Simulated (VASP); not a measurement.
# AlV (Cmmm) in VASP: notebook, part 2 of 2

VASP 6.6.1. Earlier steps stand in the parts before.

### Step 4. Relaxation of cell and atoms, PBEsol

Input file INCAR:

```
PREC     = Accurate       # precision mode
ENCUT    = 600            # plane-wave cutoff, eV
EDIFF    = 1E-6           # SCF threshold, eV
ISMEAR   = 0              # smearing method
SIGMA    = 0.1            # smearing width, eV
LREAL    = False          # projectors in reciprocal space
LASPH    = True           # aspherical terms in the spheres
NELM     = 100            # most SCF steps
ALGO     = Normal         # electronic algorithm
ISIF     = 3              # what is computed and relaxed
LWAVE    = False          # write WAVECAR
LCHARG   = False          # write CHGCAR
GGA      = PS             # functional
IBRION   = 2              # ionic algorithm
NSW      = 100            # ionic steps
EDIFFG   = -0.005         # ionic threshold
```

Input file KPOINTS:

```
Automatic mesh
0
Gamma
  16 16 10
```

Input file POSCAR:

```
AlV
1.0
    1.7681718500     -1.9561170771      0.0000000000
    1.7681718500      1.9561170771      0.0000000000
    0.0000000000      0.0000000000      4.0544070659
Al V
1 1
Direct
    0.0000000000      0.0000000000      0.0000000000
    0.5000000000      0.5000000000      0.5000000000
```

Potentials or basis: VASP PAW PBE potentials, release 64 (Al, V_sv).

Run with:

```sh
> cat potpaw_PBE.64/Al/POTCAR potpaw_PBE.64/V_sv/POTCAR > POTCAR
> mpirun -np 1 vasp_std > vasp.out
```

OUTCAR:

```text
PREC = Accurate
   ENCUT = 600
   EDIFF = 1E-6
   ISMEAR = 0
   LREAL = False
   LASPH = True
   NELM = 100
   ISIF = 3
   GGA = PS
   IBRION = 2
   NSW = 100
   EDIFFG = -0.005

 ion  position               nearest neighbor table
   1  0.000  0.000  0.000-   2 2.69   2 2.69   2 2.69   2 2.69   2 2.82   2 2.82   2 2.82   2 2.82

   2  0.500  0.500  0.500-   1 2.69   1 2.69   1 2.69   1 2.69   1 2.82   1 2.82   1 2.82   1 2.82

  LATTYP: Found a base centered orthorhombic cell.
 ALAT       =     3.5363437000
 B/A-ratio  =     1.1062935297
 C/A-ratio  =     1.1464968934

  Lattice vectors:

 A1 = (   1.7681718500,  -1.9561170771,   0.0000000000)
 A2 = (   1.7681718500,   1.9561170771,   0.0000000000)
 A3 = (   0.0000000000,   0.0000000000,   4.0544070659)

Analysis of symmetry for initial positions (statically):
=====================================================================
 Subroutine PRICEL returns:
 Original cell was already a primitive cell.

 Routine SETGRP: Setting up the symmetry group for a
 base centered orthorhombic supercell.

 Subroutine GETGRP returns: Found  8 space group operations
 (whereof  8 operations were pure point group operations)
 out of a pool of  8 trial point group operations.

The static configuration has the point symmetry D_2h.

Analysis of symmetry for dynamics (positions and initial velocities):
=====================================================================
 Subroutine PRICEL returns:
 Original cell was already a primitive cell.

 Routine SETGRP: Setting up the symmetry group for a
 base centered orthorhombic supercell.

 Subroutine GETGRP returns: Found  8 space group operations
 (whereof  8 operations were pure point group operations)
 out of a pool of  8 trial point group operations.

The dynamic configuration has the point symmetry D_2h.

 Subroutine INISYM returns: Found  8 space group operations
 (whereof  8 operations are pure point group operations),
 and found     1 'primitive' translations

----------------------------------------------------------------------------------------

                                     Primitive cell

  volume of cell :      28.0464

  direct lattice vectors                    reciprocal lattice vectors
     1.768171850 -1.956117077  0.000000000     0.282777944 -0.255608422  0.000000000
     1.768171850  1.956117077  0.000000000     0.282777944  0.255608422  0.000000000
     0.000000000  0.000000000  4.054407066     0.000000000  0.000000000  0.246645190

  length of vectors
     2.636821137  2.636821137  4.054407066     0.381181100  0.381181100  0.246645190

  position of ions in fractional coordinates (direct lattice)
     0.000000000  0.000000000  0.000000000
     0.500000000  0.500000000  0.500000000

  ion indices of the primitive-cell ions
   primitive index   ion index
                 1           1
                 2           2

----------------------------------------------------------------------------------------

 KPOINTS: Automatic mesh

Automatic generation of k-mesh.
 Grid dimensions read from file:
 generate k-points for:   16   16   10

 Generating k-lattice:

  Cartesian coordinates                     Fractional coordinates (reciprocal lattice)
     0.017673621 -0.015975526  0.000000000     0.062500000  0.000000000  0.000000000
     0.017673621  0.015975526  0.000000000     0.000000000  0.062500000  0.000000000
     0.000000000  0.000000000  0.024664519     0.000000000  0.000000000  0.100000000

[... 54 lines left out ...]
   ENCUT  =  600.0 eV  44.10 Ry    6.64 a.u.   5.27  5.27  8.10*2*pi/ulx,y,z
   NELM   =    100;   NELMIN=  2; NELMDL= -5     # of ELM steps
   EDIFF  = 0.1E-05   stopping-criterion for ELM
   LREAL  =      F    real-space projection
   EDIFFG = -.5E-02   stopping-criterion for IOM
   NSW    =    100    number of steps for IOM
   IBRION =      2    ionic relax: 0-MD 1-quasi-New 2-CG
   NFREE  =      1    steps in history (QN), initial steepest desc. (CG)
   ISIF   =      3    stress and relaxation
   ISYM   =      2    0-nonsym 1-usesym 2-fastsym
   POTIM  = 0.5000    time-step for ionic-motion
   TEBEG  =    0.0;   TEEND  =   0.0 temperature during run
   PSTRESS=    0.0 pullay stress
   NELECT =      16.0000    total number of electrons
   NUPDOWN=      -1.0000    fix difference up-down
   EMIN   =  10.00;   EMAX   =-10.00  energy-range for DOS
   EFERMI =   0.00;   METHOD = LEGACY
   ISMEAR =     0;   SIGMA  =   0.10  broadening in eV -4-tet -1-fermi 0-gaus
   EFERMI_NEDOS =   21; number of points for ismear=-14 and -15
   IALGO  =     38    algorithm
   IMIX   =      4    mixing-type and parameters
     AMIX     =   0.40;   BMIX     =  1.00
     AMIX_MAG =   1.60;   BMIX_MAG =  1.00
  volume/ion in A,a.u.               =      14.02        94.63
  Fermi-wavevector in a.u.,A,eV,Ry     =   1.357759  2.565792 25.082460  1.843509
  Thomas-Fermi vector in A             =   2.484650
   LORBIT       =      0    0 simple, 1 ext, 2 COOP (PROOUT), +10 PAW based schemes
   GGA     = PS    functional components
   LHFCALC =     F    Hartree Fock is set to
   AEXX    =    0.0000 exact exchange contribution
   IVDW    =     0    specifies the selected vdW correction
   LEPSILON=     F    determine dielectric tensor
   LRPA    =     F    only Hartree local field effects (RPA)
 conjugate gradient relaxation of ions
 non-spin polarized calculation
 Gauss-broadening in eV      SIGMA  =   0.10
  energy-cutoff  :      600.00
  volume of cell :       28.05
 maximum number of plane-waves:       956
 NGX is ok and might be reduce to    24
   NGX = 11   NGY = 11   NGZ = 17

--------------------------------------- Ionic step        1  -------------------------------------------

 number of electron      16.0000002 magnetization

 Free energy of the ion-electron system (eV)
  ---------------------------------------------------
  ext. energy  EPLUGINS =         0.00000000
  ---------------------------------------------------
  free energy    TOTEN  =       -14.14636993 eV

  energy without entropy =      -14.14008839  energy(sigma->0) =      -14.14322916

------------------------ aborting loop because EDIFF is reached ----------------------------------------

  FORCE on cell =-STRESS in cart. coord.  units (eV):
  Direction    XX          YY          ZZ          XY          YZ          ZX
  --------------------------------------------------------------------------------------
  -------------------------------------------------------------------------------------
  Total       -0.3547725     -0.1805062     -0.3829429      0.0000000      0.0000000      0.0000000
  in kB      -20.2667362    -10.3115983    -21.8760030      0.0000000      0.0000000      0.0000000
  external PRESSURE =     -17.4847792 kB  Pullay stress =       0.0000000 kB
[... 275 lines left out ...]
--------------------------------------- Ionic step        9  -------------------------------------------

 number of electron      16.0000002 magnetization

 Free energy of the ion-electron system (eV)
  ---------------------------------------------------
  ext. energy  EPLUGINS =         0.00000000
  ---------------------------------------------------
  free energy    TOTEN  =       -14.14901395 eV

  energy without entropy =      -14.14303030  energy(sigma->0) =      -14.14602212

 E-fermi :   9.5225     XC(G=0): -11.8954

 val. band max:        9.5181349380   @ k =   0.4375   0.2500   0.4000
 cond. band min:       9.5262192778   @ k =  -0.1875   0.1875   0.5000
 fundamental gap:      0.0080843398
 Fermi energy:         9.5224612659

 k-point     1 :       0.0000    0.0000    0.0000
  band No.  band energies     occupation
      1     -54.2623      2.00000
      2     -28.3275      2.00000
      3     -27.9102      2.00000
      4     -27.8278      2.00000
      5      -0.5000      2.00000
      6       6.7737      2.00000
      7       7.9753      2.00000
      8       8.3017      2.00000
      9      10.8677      0.00000
     10      11.2302      0.00000
     11      12.0288      0.00000
     12      14.8219      0.00000
[... 331 lines left out ...]
 k-point    24 :      -0.0625    0.0625    0.0000
  band No.  band energies     occupation
      1     -54.2567      2.00000
      2     -28.3223      2.00000
      3     -27.9263      2.00000
      4     -27.8508      2.00000
      5      -0.3433      2.00000
      6       6.9103      2.00000
      7       8.0814      2.00000
      8       8.2161      2.00000
      9      10.7774      0.00000
     10      11.4618      0.00000
     11      11.8346      0.00000
     12      14.8514      0.00000

 [... further k-points ...]

------------------------ aborting loop because EDIFF is reached ----------------------------------------

  FORCE on cell =-STRESS in cart. coord.  units (eV):
  Direction    XX          YY          ZZ          XY          YZ          ZX
  --------------------------------------------------------------------------------------
  -------------------------------------------------------------------------------------
  Total       -0.0048141     -0.0069488     -0.0064997     -0.0000000      0.0000000      0.0000000
  in kB       -0.2784570     -0.4019321     -0.3759540     -0.0000000      0.0000000      0.0000000
  external PRESSURE =      -0.3521143 kB  Pullay stress =       0.0000000 kB
[... 17 lines left out ...]
  FREE ENERGIE OF THE ION-ELECTRON SYSTEM (eV)
  ---------------------------------------------------
  free  energy   TOTEN  =       -14.1490139459 eV

  energy  without entropy=      -14.1430303007  energy(sigma->0) =      -14.14602212

 reached required accuracy - stopping structural energy minimisation
```

It took 7.1 min on 1 thread of Intel Xeon 6975P-C (Granite Rapids), shared host; peak memory 0.32 GiB.

Results:

* Free energy: -14.1490 eV
* Relaxed volume: 13.85 Å³/atom
* Relaxed cell: a = 2.628 Å, b = 2.628 Å, c = 4.038 Å, α = 90.00°, β = 90.00°, γ = 96.72°
* Space group after relaxing (to 0.1 Å): Cmmm (No. 65)
* Energy gained by relaxing: 1.3 meV/atom
* Ionic steps: 9
* Pressure after relaxing: 0.0 GPa
* Band gap on the k mesh: zero (bands 8 and 9 overlap by 2.13 eV)

The path:
```tsv
step	energy change (eV)	largest force (eV/Å)	pressure (GPa)	volume (Å³)
1	0.0000	0.0000	-1.75	28.05
2	-0.0008	0.0000	1.62	27.43
3	-0.0021	0.0000	0.11	27.70
4	-0.0024	0.0000	0.07	27.70
5	-0.0025	0.0000	0.01	27.71
6	-0.0026	0.0000	-0.05	27.72
7	-0.0026	0.0000	-0.10	27.72
8	-0.0026	0.0000	0.31	27.67
9	-0.0026	0.0000	-0.04	27.70
```

Final structure:
```
CELL_PARAMETERS angstrom
1.74634 -1.96416 0.00000
1.74634 1.96416 0.00000
0.00000 0.00000 4.03768
ATOMIC_POSITIONS crystal
Al 0.00000 0.00000 0.00000
V 0.50000 0.50000 0.50000
```

Levels at points of the mesh, in eV from the Fermi level:
```tsv
k point	band 4	band 5	band 6	band 7	band 8	band 9	band 10	band 11	band 12
(0.00, 0.00, 0.00)	-37.35	-10.02	-2.75	-1.55	-1.22	1.35	1.71	2.51	5.30
(0.50, 0.00, 0.00)	-37.35	-5.14	-4.57	-2.56	-1.16	1.27	1.83	3.78	4.62
(0.50, 0.50, 0.00)	-37.72	-3.66	-1.31	-1.30	-1.02	-0.74	0.98	3.65	5.34
(0.00, 0.00, 0.50)	-37.35	-8.56	-6.10	-1.44	-0.54	1.15	1.54	2.52	8.92
(0.50, 0.00, 0.50)	-37.35	-5.25	-3.52	-1.93	-1.24	0.33	1.28	1.68	3.20
(0.50, 0.50, 0.50)	-37.72	-3.21	-3.21	-2.00	1.24	1.62	3.37	3.65	4.05
```

Caveat: the PAW data sets were made with another functional, which shifts forces and pressure a little.

### Step 5. Single point, PBEsol (equal strain along all axes, cell held: -4.0 %)

Input file INCAR:

```
PREC = Accurate ; ENCUT = 520
EDIFF = 1E-6 ; ISMEAR = 0
SIGMA = 0.1 ; LREAL = F
LASPH = T ; NELM = 100
ALGO = Normal ; ISIF = 2
LWAVE = F ; LCHARG = F
GGA = PS ; NBANDS = 24
```

Input file KPOINTS:

```
Automatic mesh
0
Gamma
  12 10 10
```

Input file POSCAR:

```
AlV
1.0
    3.3515654749      0.0000000000      0.0000000000
    0.0000000000      3.7706073167      0.0000000000
    0.0000000000      0.0000000000      3.8755849360
Al V
2 2
Direct
    0.0000000000      0.0000000000      0.0000000000
    0.5000000000      0.5000000000      0.0000000000
    0.5000000000      0.0000000000      0.5000000000
    0.0000000000      0.5000000000      0.5000000000
```

Run with:

```sh
> cat potpaw_PBE.64/Al/POTCAR potpaw_PBE.64/V_sv/POTCAR > POTCAR
> mpirun -np 1 vasp_std > vasp.out
```

It took 3 min on 1 thread of Intel Xeon 6975P-C (Granite Rapids), shared host; peak memory 0.35 GiB.

It converged, with:

- Free energy: -27.8535 eV
- Pressure: 24.4 GPa
- Band gap on the k mesh: zero (bands 16 and 17 overlap by 2.53 eV)

Stress tensor (GPa, compression positive):
```
23.90  0.00  0.00
 0.00 25.07  0.00
 0.00  0.00 24.21
```

Levels at points of the mesh, in eV from the Fermi level:
```
           k point  band 12  band 13  band 14  band 15  band 16  band 17  band 18  band 19  band 20  band 21
(0.00, 0.00, 0.00)    -1.83    -1.59    -1.30    -1.27    -1.13    -0.92     1.25     1.58     2.00     2.95
(0.50, 0.00, 0.00)    -2.02    -1.70    -1.70    -0.99    -0.99     0.09     0.09     1.72     1.72     3.67
(0.00, 0.50, 0.00)    -1.87    -1.81    -1.81    -0.04    -0.04     0.23     0.23     0.81     0.81     4.78
(0.50, 0.50, 0.00)    -4.61    -2.94    -2.94    -1.33    -1.33     1.48     1.48     2.16     2.16     4.46
(0.00, 0.00, 0.50)    -3.64    -2.27    -1.70    -0.64     1.37     1.48     1.80     1.81     2.98     3.80
(0.50, 0.00, 0.50)    -3.36    -1.35    -1.35    -0.22    -0.22     0.37     0.37     0.66     0.66     1.89
(0.00, 0.50, 0.50)    -3.93    -0.72    -0.72     0.24     0.24     0.39     0.39     0.92     0.92     1.20
(0.50, 0.50, 0.50)    -3.76    -2.09    -2.09    -1.11    -1.11     0.37     0.37     1.49     1.49     1.97
```

Caveat: the cell differs from its parent crystal (equal strain along all axes, cell held: -4.0 %); the cell stands under pressure; the PAW data sets were made with another functional, which shifts forces and pressure a little.

### Step 6. Single point, PBEsol (equal strain along all axes, cell held: +4.0 %)

Input file INCAR:

```
PREC = Accurate
ENCUT = 520
EDIFF = 1E-7
ISMEAR = 0
SIGMA = 0.1
LREAL = False
LASPH = True
NELM = 100
ALGO = Normal
ISIF = 2
LWAVE = False
LCHARG = False
GGA = PS
NBANDS = 24
```

Input file KPOINTS:

```
regular mesh
0
Gamma
  12 10 10
```

Input file POSCAR:

```
AlV
1.0
    3.6308625978      0.0000000000      0.0000000000
    0.0000000000      4.0848245931      0.0000000000
    0.0000000000      0.0000000000      4.1985503473
Al V
2 2
Direct
    0.0000000000      0.0000000000      0.0000000000
    0.5000000000      0.5000000000      0.0000000000
    0.5000000000      0.0000000000      0.5000000000
    0.0000000000      0.5000000000      0.5000000000
```

Potentials or basis: VASP PAW PBE potentials, release 64 (Al, V_sv).

Run with:

```sh
> cat potpaw_PBE.64/Al/POTCAR potpaw_PBE.64/V_sv/POTCAR > POTCAR
> mpirun -np 1 vasp_std > vasp.out
```

Run time: 4.2 min. Hardware: 1 thread of Intel Xeon 6975P-C (Granite Rapids), shared host; peak memory 0.41 GiB.

It converged, with:

| Quantity | Value |
| --- | --- |
| Free energy | -27.9668 eV |
| Pressure | -14.1 GPa |
| Band gap on the k mesh | zero (bands 16 and 17 overlap by 1.81 eV) |

Stress tensor (GPa, compression positive):
```
-13.63   0.00   0.00
  0.00 -14.45   0.00
  0.00   0.00 -14.25
```

Levels at points of the mesh, in eV from the Fermi level:
| k point | band 13 | band 14 | band 15 | band 16 | band 17 | band 18 | band 19 | band 20 |
| --- | --- | --- | --- | --- | --- | --- | --- | --- |
| (0.00, 0.00, 0.00) | -1.28 | -1.24 | -1.07 | -0.83 | -0.61 | 0.79 | 1.14 | 1.45 |
| (0.50, 0.00, 0.00) | -1.30 | -1.30 | -0.85 | -0.85 | 0.15 | 0.15 | 1.22 | 1.22 |
| (0.00, 0.50, 0.00) | -1.31 | -1.31 | -0.09 | -0.09 | 0.22 | 0.22 | 0.59 | 0.59 |
| (0.50, 0.50, 0.00) | -2.24 | -2.24 | -1.02 | -1.02 | 1.09 | 1.09 | 1.54 | 1.54 |
| (0.00, 0.00, 0.50) | -1.78 | -1.24 | -0.46 | 0.97 | 1.04 | 1.31 | 1.33 | 2.14 |
| (0.50, 0.00, 0.50) | -0.96 | -0.96 | -0.23 | -0.23 | 0.29 | 0.29 | 0.58 | 0.58 |
| (0.00, 0.50, 0.50) | -0.54 | -0.54 | 0.21 | 0.21 | 0.25 | 0.25 | 0.66 | 0.66 |
| (0.50, 0.50, 0.50) | -1.78 | -1.78 | -1.28 | -1.28 | 0.28 | 0.28 | 1.10 | 1.10 |

Caveat: the cell differs from its parent crystal (equal strain along all axes, cell held: +4.0 %); the cell stands under tension; the PAW data sets were made with another functional, which shifts forces and pressure a little.

### Step 7. Summary

```csv
task,cell,k mesh,cutoff (eV),gap on the mesh (eV),pressure (GPa)
single point,"a = 3.701, b = 4.163, c = 3.892 Å, 4 atoms, atomic positions A",12 × 10 × 10,520,none,-9.9
single point,"a = 2.628, b = 2.628, c = 4.037 Å, angles 90.0, 90.0, 96.7°, 2 atoms, atomic positions B",16 × 16 × 10,520,none,0.2
relaxation of cell and atoms,"relaxed from a = 2.637, b = 2.637, c = 4.054 Å, angles 90.0, 90.0, 95.8°, 2 atoms, atomic positions B",16 × 16 × 10,600,none,0.0
single point,"a = 3.352, b = 3.771, c = 3.876 Å, 4 atoms, atomic positions A",12 × 10 × 10,520,none,24.4
single point,"a = 3.631, b = 4.085, c = 4.199 Å, 4 atoms, atomic positions A",12 × 10 × 10,520,none,-14.1
```

Alike in all rows: level PBEsol; potentials or basis VASP PAW PBE potentials, release 64 (Al, V_sv); no spin polarisation; smearing gaussian 0.1 eV.

Caveats: the PAW data sets were made with another functional, which shifts forces and pressure a little; the cell stands under tension (at least some runs); the cell stands under pressure (at least some runs).

Total energies depend on the potentials used, so only differences within one code and one set of settings carry meaning.
